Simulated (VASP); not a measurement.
# NaHF2 (C2) in VASP: single point with PBEsol+D3(BJ)

Aim: the single point of NaHF2 with PBEsol+D3(BJ).

Everything below comes from runs of VASP 6.6.1. Logs are shortened: lines on timing, memory, paths and dates and some standing lists are left out, and cuts for length are marked.

### 1 Starting point

It takes space group C2 (No. 5, monoclinic). Conventional cell: a = 4.957 Å, b = 5.646 Å, c = 3.140 Å, α = 90.00°, β = 100.45°, γ = 90.00°. Na (site symmetry 2) has 6 F at 2.26 to 2.43 Å and 2 H at 2.57 Å as nearest neighbours. Around H (site symmetry 2) lie 2 F at 1.14 Å. Around F (site symmetry 1) lie 1 H at 1.14 Å.

The cell comes from a database or a generator and needn't be the stable form of this composition.

### 2 Single point, PBEsol+D3(BJ)

INCAR

```
SYSTEM = NaHF2
PREC = Accurate
ENCUT = 520
EDIFF = 1E-7
ISMEAR = 0
SIGMA = 0.01
LREAL = .False.
LASPH = .True.
NELM = 100
ALGO = Normal
ISIF = 2
LWAVE = .False.
LCHARG = .False.
GGA = PS
IVDW = 12
NBANDS = 19
```

KPOINTS

```
regular mesh
0
Gamma
  6 6 8
  0 0 0
```

POSCAR

```
NaHF2
1.0
    2.4785411824     -2.8231569942     -0.0256043023
    2.4785411824      2.8231569942     -0.0256043023
   -0.5375324893      0.0000000000      3.0937329482
Na H F
1 1 2
Direct
    0.2613265296      0.7386734704      0.5000000000
    0.9018517978      0.0981482022      0.0000000000
    0.1295378496      0.2886141769      0.9006883906
    0.7113858231      0.8704621504      0.0993116094
```

Potentials or basis: VASP PAW PBE potentials, release 64 (Na_pv, H, F).

Started as:

```console
cat potpaw_PBE.64/Na_pv/POTCAR potpaw_PBE.64/H/POTCAR potpaw_PBE.64/F/POTCAR > POTCAR
mpirun -np 1 vasp_std > vasp.out
```

OUTCAR:

```text
SYSTEM = NaHF2
   PREC = Accurate
   ENCUT = 520
   EDIFF = 1E-7
   ISMEAR = 0
   LREAL = .False.
   LASPH = .True.
   NELM = 100
   ISIF = 2
   GGA = PS
   IVDW = 12
 IVDW          = 12

 ion  position               nearest neighbor table
   1  0.261  0.739  0.500-   3 2.26   4 2.26   4 2.33   3 2.33
   2  0.902  0.098  0.000-   3 1.14   4 1.14
   3  0.130  0.289  0.901-   2 1.14   1 2.26   1 2.33
   4  0.711  0.870  0.099-   2 1.14   1 2.26   1 2.33

  LATTYP: Found a base centered monoclinic cell.
 ALAT       =     4.9573468602
 B/A-ratio  =     1.1389790038
 C/A-ratio  =     0.6334201829
 COS(beta)  =    -0.1813523650

  Lattice vectors:

 A1 = (   2.4785411824,  -2.8231569942,  -0.0256043023)
 A2 = (   2.4785411824,   2.8231569942,  -0.0256043023)
 A3 = (  -0.5375324893,   0.0000000000,   3.0937329482)

Analysis of symmetry for initial positions (statically):
=====================================================================
 Subroutine PRICEL returns:
 Original cell was already a primitive cell.

 Routine SETGRP: Setting up the symmetry group for a
 base centered monoclinic supercell.

 Subroutine GETGRP returns: Found  2 space group operations
 (whereof  2 operations were pure point group operations)
 out of a pool of  4 trial point group operations.

The static configuration has the point symmetry C_2 .

Analysis of symmetry for dynamics (positions and initial velocities):
=====================================================================
 Subroutine PRICEL returns:
 Original cell was already a primitive cell.

 Routine SETGRP: Setting up the symmetry group for a
 base centered monoclinic supercell.

 Subroutine GETGRP returns: Found  2 space group operations
 (whereof  2 operations were pure point group operations)
 out of a pool of  4 trial point group operations.

The dynamic configuration has the point symmetry C_2 .

 Subroutine INISYM returns: Found  2 space group operations
 (whereof  2 operations are pure point group operations),
 and found     1 'primitive' translations

----------------------------------------------------------------------------------------

                                     Primitive cell

  volume of cell :      43.2179

[... 90 lines left out ...]
   ENCUT  =  520.0 eV  38.22 Ry    6.18 a.u.   6.99  6.99  5.84*2*pi/ulx,y,z
   NELM   =    100;   NELMIN=  2; NELMDL= -5     # of ELM steps
   EDIFF  = 0.1E-06   stopping-criterion for ELM
   LREAL  =      F    real-space projection
   EDIFFG = 0.1E-05   stopping-criterion for IOM
   NSW    =      0    number of steps for IOM
   IBRION =     -1    ionic relax: 0-MD 1-quasi-New 2-CG
   NFREE  =      0    steps in history (QN), initial steepest desc. (CG)
   ISIF   =      2    stress and relaxation
   ISYM   =      2    0-nonsym 1-usesym 2-fastsym
   POTIM  = 0.5000    time-step for ionic-motion
   TEBEG  =    0.0;   TEEND  =   0.0 temperature during run
   PSTRESS=    0.0 pullay stress
   NELECT =      22.0000    total number of electrons
   NUPDOWN=      -1.0000    fix difference up-down
   EMIN   =  10.00;   EMAX   =-10.00  energy-range for DOS
   EFERMI =   0.00;   METHOD = LEGACY
   ISMEAR =     0;   SIGMA  =   0.01  broadening in eV -4-tet -1-fermi 0-gaus
   EFERMI_NEDOS =   21; number of points for ismear=-14 and -15
   IALGO  =     38    algorithm
   IMIX   =      4    mixing-type and parameters
     AMIX     =   0.40;   BMIX     =  1.00
     AMIX_MAG =   1.60;   BMIX_MAG =  1.00
  volume/ion in A,a.u.               =      10.80        72.91
  Fermi-wavevector in a.u.,A,eV,Ry     =   1.307157  2.470169 23.247728  1.708660
  Thomas-Fermi vector in A             =   2.437911
   LORBIT       =      0    0 simple, 1 ext, 2 COOP (PROOUT), +10 PAW based schemes
   GGA     = PS    functional components
   LHFCALC =     F    Hartree Fock is set to
   AEXX    =    0.0000 exact exchange contribution
   IVDW    =    12    specifies the selected vdW correction
   LEPSILON=     F    determine dielectric tensor
   LRPA    =     F    only Hartree local field effects (RPA)
 non-spin polarized calculation
 Gauss-broadening in eV      SIGMA  =   0.01
  energy-cutoff  :      520.00
  volume of cell :       43.22
 maximum number of plane-waves:      1188
   NGX = 13   NGY = 13   NGZ = 11

 number of electron      22.0000007 magnetization

 Free energy of the ion-electron system (eV)
  ---------------------------------------------------
  ext. energy  EPLUGINS =         0.00000000
  ---------------------------------------------------
  free energy    TOTEN  =       -17.43517700 eV

  energy without entropy =      -17.43517700  energy(sigma->0) =      -17.43517700

 E-fermi :  -2.9667     XC(G=0):  -8.7491

 val. band max:       -3.0775528842   @ k =   0.5000   0.5000  -0.0000
 cond. band min:       3.5785393789   @ k =   0.0000   0.0000   0.0000
 fundamental gap:      6.6560922630
 Fermi energy:        -2.9666953643

 k-point     1 :       0.0000    0.0000    0.0000
  band No.  band energies     occupation
      1     -23.9401      2.00000
      2     -22.5634      2.00000
      3     -22.0323      2.00000
      4     -21.9834      2.00000
      5     -21.8252      2.00000
      6      -8.0310      2.00000
[... 505 lines left out ...]
      6      -8.1089      2.00000
[... 11 lines left out ...]
     18      15.8791      0.00000
     19      18.0549      0.00000

 [... further k-points ...]

------------------------ aborting loop because EDIFF is reached ----------------------------------------

 Edisp (eV)   -0.30709

 E8    (eV) :    -0.1833

  FORCE on cell =-STRESS in cart. coord.  units (eV):
  Direction    XX          YY          ZZ          XY          YZ          ZX
  --------------------------------------------------------------------------------------
  -------------------------------------------------------------------------------------
  Total       0.10445    -0.07754    -0.05638     0.00000     0.00000    -0.04569
  in kB       3.87203    -2.87471    -2.09016     0.00000     0.00000    -1.69390
  external pressure =       -0.36 kB  Pullay stress =        0.00 kB

 VOLUME and BASIS-vectors are now :
 -----------------------------------------------------------------------------
  energy-cutoff  :      520.00
  volume of cell :       43.22
      direct lattice vectors                 reciprocal lattice vectors
     2.478541182 -2.823156994 -0.025604302     0.202094306 -0.177106693  0.035113650
     2.478541182  2.823156994 -0.025604302     0.202094306  0.177106693  0.035113650
    -0.537532489  0.000000000  3.093732948     0.003345139  0.000000000  0.323815319

 POSITION                                       TOTAL-FORCE (eV/Angst)
 -----------------------------------------------------------------------------------
      2.20977      1.34763      1.52126        -0.000000     -0.002802      0.000000
      2.47854     -2.26898     -0.02560        -0.000000      0.015043     -0.000000
      0.55226      0.44910      2.77578         0.070019     -0.006121     -0.024623
      3.86729      0.44910      0.26674        -0.070019     -0.006121      0.024623
 -----------------------------------------------------------------------------------
    total drift:                                0.000000      0.000695     -0.000000

  FREE ENERGIE OF THE ION-ELECTRON SYSTEM (eV)
  ---------------------------------------------------
  free  energy   TOTEN  =       -17.7422657392 eV

  energy  without entropy=      -17.7422657392  energy(sigma->0) =      -17.74226574
```

Run time: 20 s. Hardware: 1 thread of Intel Xeon 6975P-C (Granite Rapids), shared host; peak memory 0.2 GiB.

What came out:

```yaml
Free_energy: -17.7423 eV
Pressure: 0.0 GPa
Largest_force: 0.074 eV/Å
Band_gap_on_the_k_mesh: 6.66 eV, indirect (least direct gap 7.12 eV)
Dispersion_energy_per_atom: -0.077 eV
```

Forces in eV/Å, atoms in the order of the input:
```
Na   0.000 -0.003  0.000
H    0.000  0.015  0.000
F    0.070 -0.006 -0.025
F   -0.070 -0.006  0.025
```

Stress tensor (GPa, compression positive):
```
 0.39  0.00 -0.17
 0.00 -0.29  0.00
-0.17  0.00 -0.21
```

Levels at points of the mesh, in eV from the valence-band top:
```
           k point  band 9  band 10  band 11  band 12  band 13  band 14
(0.00, 0.00, 0.00)   -0.70    -0.52    -0.46     6.66    13.18    15.87
(0.50, 0.00, 0.00)   -0.82    -0.58    -0.53     9.76    10.34    15.38
(0.50, 0.50, 0.00)   -0.64    -0.46     0.00    11.26    12.01    12.52
(0.00, 0.00, 0.50)   -0.77    -0.54    -0.48    10.84    11.24    13.89
(0.50, 0.00, 0.50)   -1.01    -0.88    -0.48    11.70    12.75    13.29
(0.50, 0.50, 0.50)   -0.81    -0.52    -0.09    11.89    14.29    14.38
```

Caveat: the PAW data sets were made with another functional, which shifts forces and pressure a little. PBEsol gaps usually lie below the measured ones, often by a third to a half.
